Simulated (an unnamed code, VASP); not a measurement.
# Cross-check of ZrO2 between VASP and the unnamed code, part 2 of 3

One calculation is typed for both programs; each brings its own data sets. How far apart do they land? The cell is taken from a series of runs on this material, whose earlier steps may have relaxed, scaled, displaced or heated it; both programs get it as it stands.

VASP 6.6.1 and the unnamed code.

So far: Set-up; VASP: zone-centre phonons, PBE.

## 2. VASP: zone-centre phonons, PBE (continued)

Level of this step: PBE; plane waves and PAW (O, Zr_sv) (VASP).

Parts of OUTCAR (step 2):

```text
ion  position               nearest neighbor table
   1  0.000  0.500  0.212-   5 2.07   5 2.07   6 2.30   6 2.30
   2  0.000  0.500  0.712-   6 2.07   6 2.07   5 2.30   5 2.30
   3  0.500  0.000  0.288-   6 2.07   6 2.07   5 2.30   5 2.30
   4  0.500  0.000  0.788-   5 2.07   5 2.07   6 2.30   6 2.30
   5  0.000  0.000  0.000-   1 2.07   4 2.07   1 2.07   4 2.07   3 2.30   2 2.30   3 2.30   2 2.30
                             6 3.57   6 3.57   6 3.57   6 3.57   6 3.57   6 3.57   6 3.57   6 3.57
   6  0.500  0.500  0.500-   2 2.07   3 2.07   3 2.07   2 2.07   1 2.30   4 2.30   1 2.30   4 2.30
                             5 3.57   5 3.57   5 3.57   5 3.57   5 3.57   5 3.57   5 3.57   5 3.57

  LATTYP: Found a simple tetragonal cell.
 ALAT       =     3.5440855728
 C/A-ratio  =     1.4317332151

 Subroutine GETGRP returns: Found 16 space group operations
 (whereof  8 operations were pure point group operations)

The static configuration has the point symmetry D_2d.
 The point group associated with its full space group is D_4h.

 Found     60 irreducible k-points:

   k-points           NKPTS =     60   k-points in BZ     NKDIM =     60   number of bands    NBANDS=     30

   dimension x,y,z NGX =    28 NGY =   28 NGZ =   42
   dimension x,y,z NGXF=    56 NGYF=   56 NGZF=   84

   ENCUT  =  600.0 eV  44.10 Ry    6.64 a.u.   7.08  7.08 10.13*2*pi/ulx,y,z

   NELECT =      48.0000    total number of electrons

 k-points in reciprocal lattice and weights: Automatic mesh
   0.00000000  0.00000000  0.00000000       0.003
   0.12500000  0.00000000  0.00000000       0.010
   0.25000000  0.00000000  0.00000000       0.010
   0.37500000  0.00000000  0.00000000       0.010
   0.50000000  0.00000000  0.00000000       0.005
   0.12500000  0.12500000  0.00000000       0.010
   0.25000000  0.12500000  0.00000000       0.021
   0.37500000  0.12500000  0.00000000       0.021
   0.50000000  0.12500000  0.00000000       0.010
[...]
0.50000000  0.37500000  0.50000000       0.010
   0.50000000  0.50000000  0.50000000       0.003

 average (electrostatic) potential at core
       1 -66.2849       2 -66.2849       3 -66.2849       4 -66.2849       5 -75.1177
       6 -75.1177

 Eigenvectors and eigenvalues of the dynamical matrix
 ----------------------------------------------------

   1 f  =   20.720743 THz   130.192271 2PiTHz  691.169603 cm-1    85.694071 meV
             X         Y         Z           dx          dy          dz
      0.000000  1.772043  1.075487     0.000000   -0.000000    0.500000
      0.000000  1.772043  3.612579     0.000000    0.000000   -0.500000
      1.772043  0.000000  1.461606    -0.000000    0.000000    0.500000
      1.772043  0.000000  3.998698    -0.000000   -0.000000   -0.500000
      0.000000  0.000000  0.000000    -0.000000    0.000000    0.000000
      1.772043  1.772043  2.537093     0.000000   -0.000000    0.000000

   2 f  =   20.105695 THz   126.327808 2PiTHz  670.653798 cm-1    83.150436 meV
             X         Y         Z           dx          dy          dz
      0.000000  1.772043  1.075487     0.035401   -0.091838   -0.000000
      0.000000  1.772043  3.612579    -0.694159    0.004684    0.000000
      1.772043  0.000000  1.461606    -0.035401    0.091838   -0.000000
      1.772043  0.000000  3.998698     0.694159   -0.004684    0.000000
      0.000000  0.000000  0.000000    -0.091041    0.012045   -0.000000
      1.772043  1.772043  2.537093     0.091041   -0.012045    0.000000

   3 f  =   20.105695 THz   126.327808 2PiTHz  670.653798 cm-1    83.150436 meV
             X         Y         Z           dx          dy          dz
      0.000000  1.772043  1.075487    -0.004684   -0.694159   -0.000000
      0.000000  1.772043  3.612579     0.091838    0.035401    0.000000
      1.772043  0.000000  1.461606     0.004684    0.694159   -0.000000
      1.772043  0.000000  3.998698    -0.091838   -0.035401    0.000000
      0.000000  0.000000  0.000000     0.012045    0.091041   -0.000000
      1.772043  1.772043  2.537093    -0.012045   -0.091041    0.000000

   4 f  =   18.536285 THz   116.466912 2PiTHz  618.303907 cm-1    76.659880 meV
             X         Y         Z           dx          dy          dz
      0.000000  1.772043  1.075487     0.000000   -0.000000   -0.486364
      0.000000  1.772043  3.612579     0.000000   -0.000000    0.486364
      1.772043  0.000000  1.461606     0.000000    0.000000    0.486364
      1.772043  0.000000  3.998698    -0.000000    0.000000   -0.486364
      0.000000  0.000000  0.000000     0.000000    0.000000    0.164013
      1.772043  1.772043  2.537093     0.000000    0.000000   -0.164013

   5 f  =   14.825699 THz    93.152615 2PiTHz  494.532090 cm-1    61.314137 meV
             X         Y         Z           dx          dy          dz
      0.000000  1.772043  1.075487    -0.675783   -0.011241    0.000000
      0.000000  1.772043  3.612579    -0.037406   -0.203085   -0.000000
      1.772043  0.000000  1.461606     0.675783    0.011241    0.000000
      1.772043  0.000000  3.998698     0.037406    0.203085    0.000000
      0.000000  0.000000  0.000000     0.022430   -0.006741    0.000000
      1.772043  1.772043  2.537093    -0.022430    0.006741    0.000000

   6 f  =   14.825699 THz    93.152615 2PiTHz  494.532090 cm-1    61.314137 meV
             X         Y         Z           dx          dy          dz
      0.000000  1.772043  1.075487     0.203085   -0.037406    0.000000
      0.000000  1.772043  3.612579     0.011241   -0.675783    0.000000
      1.772043  0.000000  1.461606    -0.203085    0.037406   -0.000000
      1.772043  0.000000  3.998698    -0.011241    0.675783   -0.000000
      0.000000  0.000000  0.000000    -0.006741   -0.022430   -0.000000
      1.772043  1.772043  2.537093     0.006741    0.022430    0.000000

   7 f  =   13.587064 THz    85.370044 2PiTHz  453.215687 cm-1    56.191558 meV
             X         Y         Z           dx          dy          dz
      0.000000  1.772043  1.075487    -0.081587   -0.178460   -0.000000
      0.000000  1.772043  3.612579     0.634905    0.022933   -0.000000
      1.772043  0.000000  1.461606    -0.081587   -0.178460   -0.000000
      1.772043  0.000000  3.998698     0.634905    0.022933   -0.000000
      0.000000  0.000000  0.000000    -0.231578    0.065092    0.000000
      1.772043  1.772043  2.537093    -0.231578    0.065092   -0.000000

   8 f  =   13.587064 THz    85.370044 2PiTHz  453.215687 cm-1    56.191558 meV
             X         Y         Z           dx          dy          dz
      0.000000  1.772043  1.075487    -0.022933    0.634905    0.000000
      0.000000  1.772043  3.612579     0.178460   -0.081587    0.000000
      1.772043  0.000000  1.461606    -0.022933    0.634905   -0.000000
      1.772043  0.000000  3.998698     0.178460   -0.081587   -0.000000
      0.000000  0.000000  0.000000    -0.065092   -0.231578   -0.000000
      1.772043  1.772043  2.537093    -0.065092   -0.231578   -0.000000

   9 f  =   10.441583 THz    65.606400 2PiTHz  348.293712 cm-1    43.182897 meV
             X         Y         Z           dx          dy          dz
      0.000000  1.772043  1.075487     0.000000    0.000000   -0.430199
      0.000000  1.772043  3.612579    -0.000000   -0.000000   -0.430199
      1.772043  0.000000  1.461606     0.000000    0.000000   -0.430199
      1.772043  0.000000  3.998698    -0.000000   -0.000000   -0.430199
      0.000000  0.000000  0.000000     0.000000   -0.000000    0.360358
      1.772043  1.772043  2.537093    -0.000000   -0.000000    0.360358

  10 f  =   10.261249 THz    64.473332 2PiTHz  342.278440 cm-1    42.437099 meV
             X         Y         Z           dx          dy          dz
      0.000000  1.772043  1.075487    -0.000000    0.000000   -0.115975
      0.000000  1.772043  3.612579     0.000000    0.000000    0.115975
      1.772043  0.000000  1.461606    -0.000000    0.000000    0.115975
      1.772043  0.000000  3.998698     0.000000   -0.000000   -0.115975
      0.000000  0.000000  0.000000    -0.000000   -0.000000   -0.687822
      1.772043  1.772043  2.537093     0.000000    0.000000    0.687822

  11 f  =    7.632736 THz    47.957898 2PiTHz  254.600684 cm-1    31.566447 meV
             X         Y         Z           dx          dy          dz
      0.000000  1.772043  1.075487    -0.000000   -0.000000    0.500000
      0.000000  1.772043  3.612579     0.000000   -0.000000    0.500000
      1.772043  0.000000  1.461606    -0.000000   -0.000000   -0.500000
      1.772043  0.000000  3.998698    -0.000000   -0.000000   -0.500000
      0.000000  0.000000  0.000000    -0.000000    0.000000   -0.000000
      1.772043  1.772043  2.537093     0.000000    0.000000   -0.000000

  12 f  =    5.372142 THz    33.754161 2PiTHz  179.195355 cm-1    22.217382 meV
             X         Y         Z           dx          dy          dz
      0.000000  1.772043  1.075487    -0.132191    0.013238   -0.000000
      0.000000  1.772043  3.612579     0.002730   -0.640884   -0.000000
      1.772043  0.000000  1.461606    -0.132191    0.013238    0.000000
      1.772043  0.000000  3.998698     0.002730   -0.640884    0.000000
      0.000000  0.000000  0.000000     0.054058    0.262084    0.000000
      1.772043  1.772043  2.537093     0.054058    0.262084   -0.000000

  13 f  =    5.372142 THz    33.754161 2PiTHz  179.195355 cm-1    22.217382 meV
             X         Y         Z           dx          dy          dz
      0.000000  1.772043  1.075487     0.640884    0.002730    0.000000
      0.000000  1.772043  3.612579    -0.013238   -0.132191    0.000000
      1.772043  0.000000  1.461606     0.640884    0.002730   -0.000000
      1.772043  0.000000  3.998698    -0.013238   -0.132191   -0.000000
      0.000000  0.000000  0.000000    -0.262084    0.054058    0.000000
      1.772043  1.772043  2.537093    -0.262084    0.054058    0.000000
    [... 43 further lines ...]
      0.000000  0.000000  0.000000     0.286539    0.537047   -0.000000
      1.772043  1.772043  2.537093     0.286539    0.537047   -0.000000

 MACROSCOPIC STATIC DIELECTRIC TENSOR IONIC CONTRIBUTION
 ------------------------------------------------------
          32.901839    -0.000000    -0.000000
          -0.000000    32.901839     0.000000
          -0.000000     0.000000    14.567610
 ------------------------------------------------------

 ELASTIC MODULI CONTR FROM IONIC RELAXATION (kBar)
 Direction    XX          YY          ZZ          XY          YZ          ZX
 --------------------------------------------------------------------------------
 XX        -758.0948    332.8578   -507.3071      0.0000      0.0000     -0.0000
 YY         332.8578   -758.0948   -507.3071      0.0000     -0.0000     -0.0000
 ZZ        -507.3071   -507.3071  -1210.4334      0.0000      0.0000     -0.0000
 XY           0.0000      0.0000      0.0000      0.0000      0.0000      0.0000
 YZ           0.0000     -0.0000      0.0000      0.0000   -630.7611      0.0000
 ZX          -0.0000     -0.0000     -0.0000      0.0000      0.0000   -647.3083
 --------------------------------------------------------------------------------

 PIEZOELECTRIC TENSOR IONIC CONTR  for field in x, y, z        (C/m^2)
          XX          YY          ZZ          XY          YZ          ZX
  --------------------------------------------------------------------------------
  x    -0.00000    -0.00000    -0.00000     0.00000    -0.00000     0.00000
  y     0.00000    -0.00000     0.00000     0.00000     0.00000    -0.00000
  z     0.00000    -0.00000    -0.00000     0.00000    -0.00000    -0.00000
```

(Continued in part 3 of 3.)

[Lines on the potential files, build, host, timing and source positions are cut from VASP's logs without a mark.]

[Logs are printed without paths, hosts, clocks, repeated set-up lines and the standing remarks that a program may print on its own settings, such as how far it seeks lower states.]

[Hosts, paths, dates, database ids (printed as entryN), source tags and the programs' standing remarks are cut or masked in the printed files.]

[VASP runs that did not converge can be left out without a line of their own.]
